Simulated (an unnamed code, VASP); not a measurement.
# Cross-check of HfF4 (C2/c) between VASP and the unnamed code, part 3 of 3

Aim: how closely do two programs agree when they are given the same cell, functional and k mesh? Of the first pair: The structure shown is the start of the unnamed-code relaxation below; VASP solves that cell, so the two are compared at the walk's first step.

VASP 6.6.1 and the unnamed code.

So far. Step 4 (Comparison): The forces differ by 32 meV/Å r.m.s., which is 68.4 % of the r.m.s. force of 0.047 eV/Å (both taken over all components). Step 5 (unnamed code: relaxation, PBE): This is the run of step 2 again, met here at its other cell.

## 6. VASP: single point, PBE, relaxed cell, pair 2

Level of this step: PBE; plane waves and PAW (Hf_pv, F) (VASP).

The same cell, functional, mesh and smearing now go to VASP, with its own data sets.

The input, INCAR:

```
SYSTEM = HfF4
PREC = Accurate
ENCUT = 600
EDIFF = 1E-06
NELM = 120
ISMEAR = -1
SIGMA = 0.01
LREAL = .FALSE.
ALGO = Normal
GGA = PE
NBANDS = 136
LASPH = .TRUE.
LORBIT = 11
LWAVE = .FALSE.
LCHARG = .FALSE.
ISIF = 2
GGA_COMPAT = .FALSE.
EFERMI = MIDGAP
KPAR = 4
```

The input, POSCAR:

```
HfF4
1.0
    5.9440457626     -5.0010766091      0.0162845278
    5.9440457626      5.0010766091      0.0162845278
   -4.5642423600      0.0000000000      6.2805093394
Hf F
6 24
Direct
    0.7860837743      0.2139162257      0.2500000000
    0.2139162257      0.7860837743      0.7500000000
    0.6339817147      0.7761412075      0.3328994517
    0.2238587925      0.3660182853      0.1671005483
    0.3660182853      0.2238587925      0.6671005483
    0.7761412075      0.6339817147      0.8328994517
    0.7414664156      0.6823697643      0.1065132022
    0.3176302357      0.2585335844      0.3934867978
    0.2585335844      0.3176302357      0.8934867978
    0.6823697643      0.7414664156      0.6065132022
    0.5980000940      0.1852626356      0.9239036515
    0.8147373644      0.4019999060      0.5760963485
    0.6053012932      0.3946987068      0.7500000000
    0.3946987068      0.6053012932      0.2500000000
    0.4973713079      0.7401972443      0.7837309970
    0.2598027557      0.5026286921      0.7162690030
    0.5026286921      0.2598027557      0.2162690030
    0.7401972443      0.4973713079      0.2837309970
    0.2757901544      0.9704987721      0.6496627027
    0.0295012279      0.7242098456      0.8503372973
    0.7242098456      0.0295012279      0.3503372973
    0.9704987721      0.2757901544      0.1496627027
    0.5000000000      0.0000000000      0.5000000000
    0.0000000000      0.5000000000      0.0000000000
    0.9375577154      0.8267810912      0.5441016799
    0.1732189088      0.0624422846      0.9558983201
    0.0624422846      0.1732189088      0.4558983201
    0.8267810912      0.9375577154      0.0441016799
    0.1852626356      0.5980000940      0.4239036515
    0.4019999060      0.8147373644      0.0760963485
```

The input, KPOINTS:

```
Automatic mesh
0
Gamma
4 4 5
0 0 0
```

The projector-augmented-wave data sets are Hf_pv and F (PBE family, release 64).

Run with:

```bash
mpirun -np 4 vasp_std
```

Log:

```text
[banner, memory and clock lines left out]
running    4 mpi-ranks, on    1 nodes
[...]
[... a notice as in an earlier step ...]

 LDA part: xc-table for (Slater+PW92), standard interpolation
 POSCAR, INCAR and KPOINTS ok, starting setup
[...]
entering main loop
       N       E                     dE             d eps       ncg     rms          rms(c)
DAV:   1     0.194810885300E+04    0.19481E+04   -0.14649E+05  7408   0.187E+03
DAV:   2    -0.115233217992E+03   -0.20633E+04   -0.20163E+04  8792   0.471E+02
DAV:   3    -0.244692239047E+03   -0.12946E+03   -0.12897E+03  8136   0.112E+02
DAV:   4    -0.246813607486E+03   -0.21214E+01   -0.21170E+01  8664   0.156E+01
[...]
DAV:  14    -0.216244752734E+03    0.54801E-05   -0.13109E-04  8072   0.371E-02    0.343E-02
DAV:  15    -0.216244754984E+03   -0.22502E-05   -0.92840E-06  8600   0.124E-02    0.311E-02
DAV:  16    -0.216244755136E+03   -0.15199E-06   -0.12004E-06  4672   0.401E-03
   1 F= -.21624476E+03 E0= -.21624476E+03  d E =0.000000E+00
```

Parts of OUTCAR (step 6):

```text
  Total       -6.6626569     -7.1396221     -6.1986551      0.0000000      0.0000000      0.6307690
  in kB      -28.5314409    -30.5739452    -26.5444501      0.0000000      0.0000000      2.7011370
  external PRESSURE =     -28.5499454 kB  Pullay stress =       0.0000000 kB

 POSITION                                       TOTAL-FORCE (eV/Angst)
 -----------------------------------------------------------------------------------
      4.80299     -2.86145      1.58641        -0.000000      0.009472      0.000000
      2.52086      2.86145      4.72667        -0.000000     -0.009472      0.000000
      6.86240      0.71095      2.11374         0.015451     -0.006180      0.011217
      2.74357      0.71095      1.05908        -0.015451     -0.006180     -0.011217
      0.46145     -0.71095      4.19934        -0.015451      0.006180     -0.011217
      4.58028     -0.71095      5.25400         0.015451      0.006180      0.011217
      7.97720     -0.29555      0.69214        -0.010861      0.061435     -0.007252
      1.62878     -0.29555      2.48068         0.010861      0.061435      0.007252
     -0.65335      0.29555      5.62093         0.010861     -0.061435      0.007252
      5.69507      0.29555      3.83240        -0.010861     -0.061435     -0.007252
      0.43883     -2.06413      5.81534        -0.010490      0.063286     -0.010141
      4.60290     -2.06413      3.63799         0.010490      0.063286      0.010141
      2.52086     -1.05324      4.72667        -0.000000      0.052155      0.000000
      4.80299      1.05324      1.58641        -0.000000     -0.052155      0.000000
[...]
-----------------------------------------------------------------------------------
    total drift:                               -0.000000     -0.000000      0.000000

  FREE ENERGIE OF THE ION-ELECTRON SYSTEM (eV)
  ---------------------------------------------------
  free  energy   TOTEN  =      -216.2447551360 eV

  energy  without entropy=     -216.2447551360  energy(sigma->0) =     -216.24475514

[... 1 part as in an earlier step ...]

[... 2 further parts left out ...]
[key lines of the parts left out:]
E-fermi :   1.3075
```

The run ends at a pressure of -2.85 GPa, with forces up to 0.065 eV/Å.

## 7. Comparison

What differs besides the data sets and the points named for the pairs above, as far as they apply: the data sets hold 324 valence electrons in the unnamed code (on its default PAW (the set named soft_2) files) and 228 in VASP; the cutoff is 420 eV in the unnamed code and 600 eV in VASP; the unnamed code's pressure holds a Pulay correction, VASP's none. Total energies have different zeros and are not compared.

The two programs side by side:

| quantity | unnamed code | VASP | difference |
| --- | --- | --- | --- |
| pressure (GPa) | 0.00 | -2.85 | +2.86 |
| gap on the k mesh (eV) | 5.454 | 5.358 | +0.095 |

Forces on 7 of the 30 atoms, those with the largest forces and the largest differences (eV/Å; atoms numbered as in POSCAR):

| atom | unnamed code x, y, z | VASP x, y, z |
| --- | --- | --- |
| F11 | 0.000, 0.000, 0.000 | -0.010, 0.063, -0.010 |
| F12 | 0.000, 0.000, 0.000 | 0.010, 0.063, 0.010 |
| F25 | 0.000, 0.000, 0.000 | -0.041, -0.047, 0.018 |
| F26 | 0.000, 0.000, 0.000 | 0.041, -0.047, -0.018 |
| F28 | 0.000, 0.000, 0.000 | -0.041, 0.047, 0.018 |
| F29 | 0.000, 0.000, 0.000 | -0.010, -0.063, -0.010 |
| F30 | 0.000, 0.000, 0.000 | 0.010, -0.063, 0.010 |

The forces differ by 30 meV/Å r.m.s., where the r.m.s. force is 0.000 eV/Å in the unnamed code and 0.030 eV/Å in VASP: the atoms lie near their places of rest in the unnamed code, so a percentage would say little (all taken over all components). A gap on the mesh is an upper bound, since the band edges may lie between its points; neither run holds spin-orbit coupling, which can move the band edges of a compound of Hf.

## 8. Results

| Property | Result |
| --- | --- |
| r.m.s. force difference (single point, PBE, start cell, pair 1) | 32 meV/Å |
| r.m.s. force difference (single point, PBE, relaxed cell, pair 2) | 30 meV/Å |
| difference in pressure (single point, PBE, relaxed cell, pair 2) | 2.9 GPa |
| difference in gap on the k mesh (single point, PBE, relaxed cell, pair 2) | 0.095 eV |

**Reading.** The difference in pressure is 2.9 GPa (single point, PBE, relaxed cell, pair 2), beyond the 1 GPa picked in this series as the mark of a large difference. The data sets hold unlike numbers of valence electrons (324 in the unnamed code and 228 in VASP), so part of the differences may come from the potentials. What causes the difference of the single point, PBE, start cell, pair 1 pair stays open here. By the marks of this series, far apart in the single point, PBE, relaxed cell, pair 2 pair: the r.m.s. force difference, 30 meV/Å, the difference in pressure, 2.9 GPa and the difference in gap on the k mesh, 0.095 eV. What causes the difference of the single point, PBE, relaxed cell, pair 2 pair stays open here. Such differences can come from data sets, numerical settings and the points named under the comparisons, not from the functional's error against experiment.

[Lines on the potential files, build, host, timing and source positions are cut from VASP's logs without a mark.]

[Logs are printed without paths, hosts, clocks, repeated set-up lines and the standing remarks that a program may print on its own settings, such as how far it seeks lower states.]

[Hosts, paths, dates, database ids (printed as entryN), source tags and the programs' standing remarks are cut or masked in the printed files.]

[VASP runs that did not converge can be left out without a line of their own.]
